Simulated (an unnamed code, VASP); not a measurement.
# HfO2: VASP beside the unnamed code

Aim: how closely do two programs agree when they are given the same cell, functional and k mesh? The structure shown is frame 120 of VASP's trajectory.

Method: plane waves, with VASP 6.6.1 beside it; single point at PBEsol, in the unnamed code.

## Step 1: The starting structure

The cell holds 36 atoms: 12 Hf and 24 O. Its edges and angles: a = 7.371 Å, b = 7.371 Å, c = 11.056 Å, α = 60.0°, β = 60.0°, γ = 60.0°. It derives from HfO2.

## Step 2: VASP: dynamics, PBEsol

This run makes the geometry at which the two programs are then compared.

Lines of VASP's logs that name or quote its potential files are left out.

Contents of INCAR:

```
SYSTEM = HfO2
PREC = Normal
ENCUT = 340
EDIFF = 1E-04
NELM = 120
ISMEAR = -1
SIGMA = 0.0259
LREAL = Auto
ALGO = VeryFast
GGA = PS
LWAVE = .FALSE.
LCHARG = .FALSE.
NCORE = 4
IBRION = 0
NSW = 120
POTIM = 1
TEBEG = 300
TEEND = 300
ISYM = 0
ISIF = 2
NELMIN = 4
MAXMIX = 40
NBLOCK = 1
RANDOM_SEED = 399084 0 0
NWRITE = 1
MDALGO = 2
SMASS = 1
```

Contents of POSCAR:

```
HfO2
   1.00000000000000
     0.0000000000000000    5.2117569162999997    5.2117569162999997
     5.2117569162999997    0.0000000000000000    5.2117569162999997
     7.8176353745000000    7.8176353745000000    0.0000000000000000
  Hf              O
    12    24
Direct
     1.0227692443691523    0.9741697075199989    0.0072655188458988
     1.0037144452931703    0.9741398729434617    0.3381076858897353
     1.0542339350642775   -0.0684114835417283    0.6726081290394721
     0.0469617619778407    0.4246571781462187    0.0069782557612786
     0.0178915347582105    0.4885627273639301    0.3257011746317037
     1.0290275917401916    0.4634475906665652    0.6588310149899748
     0.5705810901961647    0.9319552653525783   -0.0071046313781151
     0.5033060135718980   -0.0590469299598397    0.3370667845243342
     0.5399551456205256   -0.0497528740692907    0.6678255062898034
     0.5489774748864563    0.4339349980987660    0.0171854266404414
     0.4929798685831706    0.4810485712215656    0.3473620006799186
     0.5302623441678617    0.4569628738386792    0.6962132675328501
     0.3816582500299533    0.3036955729165218    0.2823923443836687
     0.3478635944259826    0.2674596278578144    0.6079157366206833
     0.3717986318722677    0.2799242003040299    0.9550266729309475
     0.4145529687934298    0.8468570374759267    0.2303858288727280
     0.4123993518171632    0.8937830101204814    0.5605574675165492
     0.4163139979985330    0.8648010167309401    0.9116545022301037
     0.9400976713765287    0.3543882008100327    0.2368510643641579
     0.8907210690444896    0.3941971133364341    0.5540087468117032
     0.9453333852202672    0.3400285589085498    0.9044874317950443
     0.8404389681705550    0.8159958164911965    0.3121709610275235
     0.8904491405049977    0.7813927651140939    0.6506960659516257
     0.8839571308778211    0.7915497649667756   -0.0446539722164410
     0.0726905118137447    0.0843797698776291    0.1333031626050137
     0.1202826918116052    0.0377884055884184    0.4392379350865344
     0.0818255153396584    0.0422473586757204    0.8071717780542890
     0.1819721075280107    0.6256010282802064    0.0925821419700879
     0.1546305049889304    0.6398774197859174    0.4244385492304378
     0.1873788386670134    0.6030168912617760    0.7607449411462681
     0.6686801072328351    0.0810883771066300    0.0864670785597839
     0.6963323142379100    0.1429173007824784    0.4519683527738736
     0.6733934207505203    0.1413289382070554    0.7561808784722504
     0.6248989181822946    0.5737436722671074    0.0987901234173014
     0.5362872927904526    0.5741098137221762    0.4687879988621754
     0.6494359120334814    0.5695574004234568    0.7712946323127128

 -0.11412513E-02  0.19936286E-02 -0.85491123E-03
 -0.17080190E-02 -0.17659136E-02  0.12090372E-02
  0.42063248E-03 -0.53022739E-02 -0.64289546E-03
 -0.11022787E-02 -0.34327982E-02 -0.13176094E-02
  0.79422055E-03  0.12191270E-02  0.39111663E-02
  0.28734127E-02  0.16737027E-02 -0.10046381E-03
 -0.28206065E-02  0.83062469E-03 -0.35132795E-02
  0.27247516E-02  0.13310917E-02  0.23943653E-02
 -0.19185430E-02 -0.83824272E-04 -0.12413527E-02
 -0.35704979E-02 -0.31886333E-02 -0.28853291E-02
  0.14460719E-02 -0.49387393E-02 -0.63134623E-03
 -0.45507326E-02 -0.39420100E-03 -0.34740033E-02
 -0.28733948E-02  0.24078304E-02  0.74472459E-02
  0.10274545E-01  0.47819129E-02  0.50269893E-02
  0.25497068E-02 -0.90411099E-02 -0.45712209E-02
  0.83639911E-02  0.15395808E-01  0.17433034E-02
 -0.71591091E-03 -0.32230761E-02  0.98878920E-02
  0.65048557E-02  0.16341771E-02  0.30669258E-02
  0.98030347E-02  0.46910165E-03  0.33605966E-02
  0.21051968E-03  0.72952213E-02 -0.41629763E-02
  0.25835963E-02 -0.13716261E-01 -0.74179203E-02
 -0.17515746E-02  0.72121157E-02 -0.23922634E-02
 -0.13743496E-01 -0.14660057E-02  0.10266213E-01
 -0.38882823E-02  0.74884375E-02  0.54317409E-02
  0.14751073E-01  0.89062521E-02  0.31318549E-02
 -0.28569710E-02  0.12408003E-01  0.69093446E-02
  0.24306342E-02 -0.20400454E-02  0.49417453E-02
  0.16268845E-02  0.10433819E-01 -0.20285717E-02
 -0.34341486E-02 -0.44299195E-02  0.34417707E-02
 -0.42411119E-02  0.48317956E-02 -0.95053749E-02
 -0.42652075E-02 -0.11665843E-01 -0.84955336E-02
 -0.23670433E-02 -0.12718504E-01  0.62941343E-02
 -0.79351653E-03 -0.15173719E-03  0.44289236E-02
 -0.17620869E-02  0.60247742E-02 -0.59657438E-02
  0.35248482E-02  0.25353644E-02  0.92500219E-02
 -0.82396333E-02  0.18280264E-02  0.59206189E-02

           1
   1.00000000000000
  0.10000000E+01  0.00000000E+00  0.00000000E+00  0.00000000E+00
  0.22987978E-01  0.97378694E+00  0.73747135E-02
  0.38248824E-02  0.97426142E+00  0.33780817E+00
  0.53623220E-01  0.93207588E+00  0.67233703E+00
  0.46611772E-01  0.42475435E+00  0.67724731E-02
  0.18307524E-01  0.48889719E+00  0.32557979E+00
  0.28902857E-01  0.46355305E+00  0.65912826E+00
  0.57059432E+00  0.93126792E+00  0.99299280E+00
  0.50340202E+00  0.94131648E+00  0.33717305E+00
  0.54001207E+00  0.94995202E+00  0.66777683E+00
  0.54873730E+00  0.43362155E+00  0.16937666E-01
  0.49230676E+00  0.48160054E+00  0.34717900E+00
  0.53032782E+00  0.45623082E+00  0.69611919E+00
  0.38287938E+00  0.30390337E+00  0.28188626E+00
  0.34781892E+00  0.26846885E+00  0.60855720E+00
  0.37024810E+00  0.28059764E+00  0.95490386E+00
  0.41539483E+00  0.84634967E+00  0.23179396E+00
  0.41310744E+00  0.89497215E+00  0.55967313E+00
  0.41614095E+00  0.86556253E+00  0.91197890E+00
  0.93952461E+00  0.35560608E+00  0.23729311E+00
  0.89100137E+00  0.39311805E+00  0.55475505E+00
  0.94305797E+00  0.34088066E+00  0.90424984E+00
  0.84106941E+00  0.81490636E+00  0.31267321E+00
  0.89261191E+00  0.78119981E+00  0.64906669E+00
  0.88556968E+00  0.79097942E+00  0.95522888E+00
  0.72430238E-01  0.85240965E-01  0.13461593E+00
  0.12241003E+00  0.36986792E-01  0.43940689E+00
  0.81870708E-01  0.43150358E-01  0.80688070E+00
  0.18262240E+00  0.62456150E+00  0.93483263E-01
  0.15486517E+00  0.64030314E+00  0.42371545E+00
  0.18733735E+00  0.60123455E+00  0.76139066E+00
  0.66715508E+00  0.80983336E-01  0.85991518E-01
  0.69594307E+00  0.14451423E+00  0.45060095E+00
  0.67387989E+00  0.14169227E+00  0.75583716E+00
  0.62507363E+00  0.57242429E+00  0.99444313E-01
  0.53707978E+00  0.57509216E+00  0.46858399E+00
  0.65096978E+00  0.56915955E+00  0.77050589E+00
 -0.15501641E-03  0.41057293E-03 -0.27871461E-03
  0.79647825E-03 -0.49182907E-03 -0.22339329E-03
 -0.10118990E-03 -0.57337800E-03 -0.84492393E-04
 -0.17472431E-03  0.32593570E-03  0.11770594E-03
  0.63559600E-04  0.97146992E-03 -0.42534789E-03
 -0.19377936E-04 -0.17009203E-02  0.32975587E-03
  0.81587704E-04  0.71073455E-03 -0.26880538E-04
  0.44972404E-03  0.22049845E-03  0.28482841E-04
  0.47362878E-03 -0.12279770E-02  0.54196765E-03
 -0.17302326E-02  0.11324217E-02  0.58311618E-03
  0.14683402E-02 -0.90691247E-03 -0.84483356E-03
  0.13682856E-03  0.16590094E-03 -0.12514929E-03
 -0.21260933E-02  0.23719944E-02  0.58544344E-03
  0.88478153E-03 -0.79469885E-03  0.80614201E-03
 -0.20196137E-02 -0.21318191E-02  0.25756829E-02
 -0.43867971E-02  0.49785256E-02  0.78768237E-03
 -0.24039855E-03 -0.29679527E-03 -0.14241878E-02
 -0.11779556E-02  0.18966810E-02 -0.10597049E-05
  0.21225675E-02  0.21638430E-03 -0.56769106E-03
 -0.84192536E-04 -0.15680601E-02 -0.29168242E-03
 -0.18650793E-02  0.72680912E-03  0.86305161E-03
  0.13121925E-02  0.56522074E-03  0.47934130E-03
 -0.65820831E-03  0.13960952E-03 -0.25637056E-03
  0.31109202E-02  0.15499617E-02 -0.11811722E-02
  0.45950537E-05 -0.16821232E-02  0.12670216E-02
  0.12680456E-02  0.79730593E-03 -0.85771389E-03
  0.78620253E-03  0.15927515E-02 -0.86918719E-03
 -0.41643505E-02  0.19918528E-02 -0.19124387E-02
  0.11417799E-02  0.46051983E-03 -0.17113641E-02
 -0.16241690E-02 -0.77953844E-03  0.46210957E-04
  0.80228130E-04 -0.18077824E-02  0.15559551E-02
 -0.83062619E-03 -0.14316926E-02  0.12216557E-02
 -0.24307275E-02  0.25996458E-02  0.15765646E-02
  0.12243975E-03  0.17244946E-02  0.46269239E-03
 -0.14536308E-02  0.15904082E-02 -0.28893563E-03
 -0.21582713E-02 -0.19614042E-02  0.16834345E-02
  0.00000000E+00  0.00000000E+00  0.00000000E+00
  0.00000000E+00  0.00000000E+00  0.00000000E+00
  0.00000000E+00  0.00000000E+00  0.00000000E+00
  0.00000000E+00  0.00000000E+00  0.00000000E+00
  0.00000000E+00  0.00000000E+00  0.00000000E+00
  0.00000000E+00  0.00000000E+00  0.00000000E+00
  0.00000000E+00  0.00000000E+00  0.00000000E+00
  0.00000000E+00  0.00000000E+00  0.00000000E+00
  0.00000000E+00  0.00000000E+00  0.00000000E+00
  0.00000000E+00  0.00000000E+00  0.00000000E+00
  0.00000000E+00  0.00000000E+00  0.00000000E+00
  0.00000000E+00  0.00000000E+00  0.00000000E+00
  0.00000000E+00  0.00000000E+00  0.00000000E+00
  0.00000000E+00  0.00000000E+00  0.00000000E+00
  0.00000000E+00  0.00000000E+00  0.00000000E+00
  0.00000000E+00  0.00000000E+00  0.00000000E+00
  0.00000000E+00  0.00000000E+00  0.00000000E+00
  0.00000000E+00  0.00000000E+00  0.00000000E+00
  0.00000000E+00  0.00000000E+00  0.00000000E+00
  0.00000000E+00  0.00000000E+00  0.00000000E+00
  0.00000000E+00  0.00000000E+00  0.00000000E+00
  0.00000000E+00  0.00000000E+00  0.00000000E+00
  0.00000000E+00  0.00000000E+00  0.00000000E+00
  0.00000000E+00  0.00000000E+00  0.00000000E+00
  0.00000000E+00  0.00000000E+00  0.00000000E+00
  0.00000000E+00  0.00000000E+00  0.00000000E+00
  0.00000000E+00  0.00000000E+00  0.00000000E+00
  0.00000000E+00  0.00000000E+00  0.00000000E+00
  0.00000000E+00  0.00000000E+00  0.00000000E+00
  0.00000000E+00  0.00000000E+00  0.00000000E+00
  0.00000000E+00  0.00000000E+00  0.00000000E+00
  0.00000000E+00  0.00000000E+00  0.00000000E+00
  0.00000000E+00  0.00000000E+00  0.00000000E+00
  0.00000000E+00  0.00000000E+00  0.00000000E+00
  0.00000000E+00  0.00000000E+00  0.00000000E+00
  0.00000000E+00  0.00000000E+00  0.00000000E+00
```

Contents of KPOINTS:

```
Automatic mesh
0
Gamma
1 1 1
0 0 0
```

PAW data sets: Hf and O (PBE family, release 64).

Started as:

```console
mpirun -np 4 vasp_gam
```

Numbers of over 12 decimals in the logs are rounded to 6 here.

Log:

```text
[banner, memory and clock lines left out]
running    4 mpi-ranks, on    1 nodes
[...]
|                                                                             |
|               ----> ADVICE to this user running VASP <----                  |
|                                                                             |
|     You enforced a specific xc type in the INCAR file but a different       |
|     [... a line on the potential file left out ...]
|     I HOPE YOU KNOW WHAT YOU ARE DOING!                                     |
|                                                                             |

 LDA part: xc-table for (Slater+PW92), standard interpolation
|                                                                             |
|           W    W    AA    RRRRR   N    N  II  N    N   GGGG   !!!           |
|           W    W   A  A   R    R  NN   N  II  NN   N  G    G  !!!           |
|           W    W  A    A  R    R  N N  N  II  N N  N  G       !!!           |
[...]
111 T=    82. E= -.36684091E+03 F= -.37790607E+03 E0= -.37790607E+03  EK= 0.37240E+00 SP= 0.99E+01 SK= 0.81E+00
    112 T=    82. E= -.36684091E+03 F= -.37791502E+03 E0= -.37791502E+03  EK= 0.36889E+00 SP= 0.99E+01 SK= 0.78E+00
    113 T=    81. E= -.36684092E+03 F= -.37792512E+03 E0= -.37792512E+03  EK= 0.36686E+00 SP= 0.10E+02 SK= 0.75E+00
    114 T=    81. E= -.36684093E+03 F= -.37793640E+03 E0= -.37793640E+03  EK= 0.36632E+00 SP= 0.10E+02 SK= 0.71E+00
    115 T=    81. E= -.36684094E+03 F= -.37794887E+03 E0= -.37794887E+03  EK= 0.36720E+00 SP= 0.10E+02 SK= 0.68E+00
    116 T=    82. E= -.36684096E+03 F= -.37796239E+03 E0= -.37796239E+03  EK= 0.36936E+00 SP= 0.10E+02 SK= 0.65E+00
    117 T=    82. E= -.36684097E+03 F= -.37797682E+03 E0= -.37797682E+03  EK= 0.37259E+00 SP= 0.10E+02 SK= 0.62E+00
    118 T=    83. E= -.36684099E+03 F= -.37799192E+03 E0= -.37799192E+03  EK= 0.37664E+00 SP= 0.10E+02 SK= 0.59E+00
    119 T=    84. E= -.36684103E+03 F= -.37800739E+03 E0= -.37800739E+03  EK= 0.38119E+00 SP= 0.10E+02 SK= 0.57E+00
    120 T=    85. E= -.36684106E+03 F= -.37802293E+03 E0= -.37802293E+03  EK= 0.38594E+00 SP= 0.10E+02 SK= 0.54E+00
Information: wavefunction orthogonal band  109  0.8709
Information: wavefunction orthogonal band  114  0.8886
[...]
prediction of wavefunctions
 wavefunctions rotated
```

Hardware: 4 MPI ranks of AMD EPYC 7R43 (Zen 3), shared host.

From OUTCAR (step 2):

```text
  Total      -98.8067022    -99.4423388    -76.2957382     -2.4720196      1.4488146     -1.2512730
  in kB     -372.7548284   -375.1528096   -287.8307259     -9.3258578      5.4657491     -4.7205103
  external PRESSURE =    -345.2461213 kB  Pullay stress =       0.0000000 kB

 POSITION                                       TOTAL-FORCE (eV/Angst)
 -----------------------------------------------------------------------------------
     12.77459      8.03540      5.17827        -0.097567     -0.187800     -0.357198
      7.78433      2.66503      5.13127         0.092240      0.279476     -0.165152
     10.15679      5.44445      5.20994        -0.564273      0.162298     -0.604846
      2.30615      0.19265      2.45042         0.160613      0.012783     -0.143913
      5.09223      2.79069      2.69418        -0.194403      0.489536     -0.174772
      7.59653      5.41019      2.48013        -0.044467     -0.451664      0.477189
      4.87583      2.94573      7.73014         0.112811      0.109299      0.374437
      7.64964      5.34090      7.63788        -0.059336     -0.421699     -0.085977
     10.24345      8.00011      7.77923        -0.185414      0.503532      0.098552
      2.31540      2.84285      5.03483         0.344135      0.389948      0.361559
      5.17315      5.29777      5.15788        -0.142768     -0.305761      0.051379
      7.57449      8.10645      5.03090         0.210548     -0.299087      0.352283
      3.95644      4.32585      3.53137        -0.308106      0.194043     -0.320811
      6.59006      6.91085      3.43999         0.386027      0.066539     -0.207047
[...]
-----------------------------------------------------------------------------------
    total drift:                               -0.003397      0.012266     -0.007475

  FREE ENERGIE OF THE ION-ELECTRON SYSTEM (eV)
  ---------------------------------------------------
  free  energy   TOTEN  =      -378.0229323743 eV

  energy  without entropy=     -378.0229323743  energy(sigma->0) =     -378.02293237

[... 3 further parts left out ...]
[key lines of the parts left out:]
E-fermi :   3.8608
```

The data set Hf keeps the semicore shell frozen, which is cheaper and a little less accurate.

(Continued in part 2 of 2.)

[Lines on the potential files, build, host, timing and source positions are cut from VASP's logs without a mark.]

[Logs are printed without paths, hosts, clocks, repeated set-up lines and the standing remarks that a program may print on its own settings, such as how far it seeks lower states.]

[Hosts, paths, dates, database ids (printed as entryN), source tags and the programs' standing remarks are cut or masked in the printed files.]
